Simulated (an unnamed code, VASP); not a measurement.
# Te2Pd (Merenskyite): VASP beside the unnamed code, part 3 of 3

Wanted: the spread between two codes on one cell, functional and k mesh.

VASP 6.6.1 and the unnamed code.

So far: Starting point; the unnamed code: zone-centre phonons, LDA; VASP: zone-centre phonons, LDA; Differences.

The database entry behind the starting cell has ideal inner coordinates that were not refined, so it need not match the best structure at ambient conditions.

**5. VASP: zone-centre phonons, PBEsol with D3(BJ)**

Level of this step: PBEsol with D3(BJ); plane waves and PAW (Te, Pd) (VASP).

Second derivatives magnify differences that forces hide, and they need a tight electronic threshold. The cell compared in this pair holds 68.29 Å³, against 72.33 Å³ for the pair before.

Input file INCAR:

```
SYSTEM = Te2Pd
PREC = Accurate
ENCUT = 450
EDIFF = 1E-08
NELM = 100
ISMEAR = 1
SIGMA = 0.15
LREAL = .FALSE.
ALGO = Normal
GGA = PS
IVDW = 12
NBANDS = 17
LORBIT = 11
LWAVE = .FALSE.
LCHARG = .FALSE.
KPAR = 2
IBRION = 6
NFREE = 2
POTIM = 0.015
NSW = 1
ISIF = 2
```

Input file POSCAR:

```
Te2Pd
1.0
    3.9905398537      0.0000000000      0.0000000000
   -1.9952699269      3.4559088882      0.0000000000
    0.0000000000      0.0000000000      4.9519257191
Te Pd
2 1
Direct
    0.6666666667      0.3333333333      0.7259750897
    0.3333333333      0.6666666667      0.2740249103
    0.0000000000      0.0000000000      0.0000000000
```

Input file KPOINTS:

```
Automatic mesh
0
Gamma
10 10 8
0 0 0
```

PAW data sets: Te and Pd (PBE family, release 64).

The run is started by

```bash
> mpirun -np 2 vasp_std
```

Numbers of over 12 decimals in the logs are rounded to 6 here.

The log of the run:

```text
[banner, memory and clock lines left out]
running    2 mpi-ranks, on    1 nodes
[...]
|                                                                             |
|               ----> ADVICE to this user running VASP <----                  |
|                                                                             |
|     You enforced a specific xc type in the INCAR file but a different       |
|     [... a line on the potential file left out ...]
|     I HOPE YOU KNOW WHAT YOU ARE DOING!                                     |
|                                                                             |

 LDA part: xc-table for (Slater+PW92), standard interpolation
 POSCAR, INCAR and KPOINTS ok, starting setup
[...]
entering main loop
       N       E                     dE             d eps       ncg     rms          rms(c)
DAV:   1     0.964888482813E+02    0.96489E+02   -0.85282E+03  3204   0.980E+02
DAV:   2    -0.104470581438E+02   -0.10694E+03   -0.10405E+03  3903   0.200E+02
DAV:   3    -0.143337253885E+02   -0.38867E+01   -0.38618E+01  3881   0.392E+01
DAV:   4    -0.143827997951E+02   -0.49074E-01   -0.49046E-01  4065   0.475E+00
[...]
DAV:  16    -0.140843216488E+02   -0.16285E-07   -0.26865E-09  1831   0.540E-04    0.510E-04
DAV:  17    -0.140843216631E+02   -0.14349E-07   -0.16054E-09  1793   0.305E-04    0.714E-05
DAV:  18    -0.140843216652E+02   -0.20962E-08   -0.20945E-10  1775   0.920E-05
   1 F= -.15685971E+02 E0= -.15685142E+02  d E =-.248637E-02
[... from here on, the cycles between the ionic steps are left out ...]
   2 F= -.15685530E+02 E0= -.15684725E+02  d E =-.241535E-02
   3 F= -.15685530E+02 E0= -.15684725E+02  d E =-.241536E-02
   4 F= -.15685195E+02 E0= -.15684300E+02  d E =-.268766E-02
   5 F= -.15685165E+02 E0= -.15684425E+02  d E =-.222122E-02
   6 F= -.15684808E+02 E0= -.15683980E+02  d E =-.248387E-02
   7 F= -.15684808E+02 E0= -.15683980E+02  d E =-.248387E-02
   8 F= -.15684981E+02 E0= -.15684153E+02  d E =-.248532E-02
   9 F= -.15684981E+02 E0= -.15684153E+02  d E =-.248533E-02
 Finite differences progress:
  Degree of freedom:   4/  4
  Displacement:        2/  2
  Total:               8/  8
```

Parts of OUTCAR (step 5):

```text
 Edisp (eV)   -1.60165

 Edisp (eV)   -1.60165

  Total      -0.00053    -0.00053     0.00084     0.00000    -0.00000    -0.00000
  in kB      -0.01232    -0.01232     0.01975     0.00000    -0.00000    -0.00000
  external pressure =       -0.00 kB  Pullay stress =        0.00 kB

 POSITION                                       TOTAL-FORCE (eV/Angst)
 -----------------------------------------------------------------------------------
      1.99527      1.15197      3.59497         0.000000     -0.000000     -0.065616
     -0.00000      2.30394      1.35695        -0.000000      0.000000     -0.066155
      0.00000      0.00000     -0.01500        -0.000000      0.000000      0.131771
 -----------------------------------------------------------------------------------
    total drift:                               -0.000000      0.000000      0.000270

  FREE ENERGIE OF THE ION-ELECTRON SYSTEM (eV)
  ---------------------------------------------------
  free  energy   TOTEN  =       -15.6849811808 eV

  energy  without entropy=      -15.6824958535  energy(sigma->0) =      -15.68415274

[... 1 part as in an earlier step ...]

[... 2 further parts left out ...]
[key lines of the parts left out:]
E-fermi :   9.0394
```

The last energy, forces, stress and levels in OUTCAR belong to the last displaced cell, not to the cell of POSCAR.

**6. The unnamed code: zone-centre phonons, PBEsol with D3(BJ)**

The same cell, functional, mesh and smearing now go to the unnamed code, which takes its cutoff from its data sets.

Input file input.yaml:

```yaml
crystal:
  lattice:
    - [3.9905398537, 0.0, 0.0]
    - [-1.9952699269, 3.4559088882, 0.0]
    - [0.0, 0.0, 4.9519257191]
  atoms:
    - { symbol: Te, position: [0.6666666667, 0.3333333333, 0.7259750897] }
    - { symbol: Te, position: [0.3333333333, 0.6666666667, 0.2740249103] }
    - { symbol: Pd, position: [0.0, 0.0, 0.0] }
hamiltonian:
  xc: pbesol
  pseudopotentials: { kind: paw }
  dispersion: d3bj
kpoints:
  mp_grid: { grid: [10, 10, 8] }
scf:
  occupations: { method: methfessel_paxton, width: 0.15 }
phonons:
  method: dfpt
  qpoints: [[0, 0, 0]]
```

The run is started by

```bash
> dft run input.yaml --threads 4 --pin off --max-ram 9216MiB --backend cpu --events-out ev --progress --plain --runs-dir out
```

The log of the run:

```text
[...]
Crystal: 3 atoms, lattice volume = 68.292 Å³
Basis set: ecut = 420 eV, 1373 PW (Γ), exchange–correlation on 54×54×72 points (8 copies of the dense FFT grid, shifted against one another)
Bands: 30, of which v1, the nominal top of the filled ones, is band 25 counted from 1 (24 counted from 0)
Symmetry: 12 space group operations
k-points: 227 of 800 (irreducible under 2 space group operations, time reversal used)
[...]
ASR residual per site (eV/Å²): 1.26e-4 1.26e-4 5.33e-5
  Γ frequencies (cm⁻¹): 0.00 0.00 0.00 74.73 74.73 142.97 178.42 193.38 193.38
[...]
--- Phonons (arbitrary-q DFPT): 1 explicit q-point ---
[...]
[key lines of the parts left out:]
SCF converged after 10 iterations
Free energy (F): -20712.337021 eV
Fermi energy:    13.991281 eV
```

Run time: 50 s. Hardware: 4 threads of Arm Neoverse V2, shared host; peak memory 1.6 GiB.

**7. Side by side**

What differs besides the data sets and the points named for the pairs above, as far as they apply: the unnamed code makes its cores anew for this functional, VASP keeps those of its PBE data sets; VASP leaves aspherical gradient terms in its spheres out (LASPH is not set), the unnamed code keeps them; the unnamed code takes the dispersion share of the force constants at frozen C6 weights, VASP differentiates the full forces; VASP uses finite displacements, the unnamed code perturbation theory. Total energies have different zeros and are not compared.

Compared:

| quantity | unnamed code | VASP | difference |
| --- | --- | --- | --- |
| mode 4 to 5 (cm⁻¹) | 74.7 | 75.6 | -1.10 % |
| mode 6 (cm⁻¹) | 143.0 | 143.6 | -0.42 % |
| mode 7 (cm⁻¹) | 178.4 | 178.3 | +0.05 % |
| mode 8 to 9 (cm⁻¹) | 193.4 | 193.4 | +0.00 % |

**8. Results**

```yaml
difference_in_mode_6_zone_centre_phonons_lda: -0.46 %
difference_in_mode_4_to_5_zone_centre_phonons_pbesol_with_d3_bj: -1.1 %
```

The difference in mode 4 to 5 is -1.1 % (zone-centre phonons, PBEsol with D3(BJ)), within the 3 % picked in this series as the mark of a large difference. Differences of this kind measure data sets and numerical settings, not the functional's error against experiment.

[Lines on the potential files, build, host, timing and source positions are cut from VASP's logs without a mark.]

[Logs are printed without paths, hosts, clocks, repeated set-up lines and the standing remarks that a program may print on its own settings, such as how far it seeks lower states.]

[Hosts, paths, dates, database ids (printed as entryN), source tags and the programs' standing remarks are cut or masked in the printed files.]
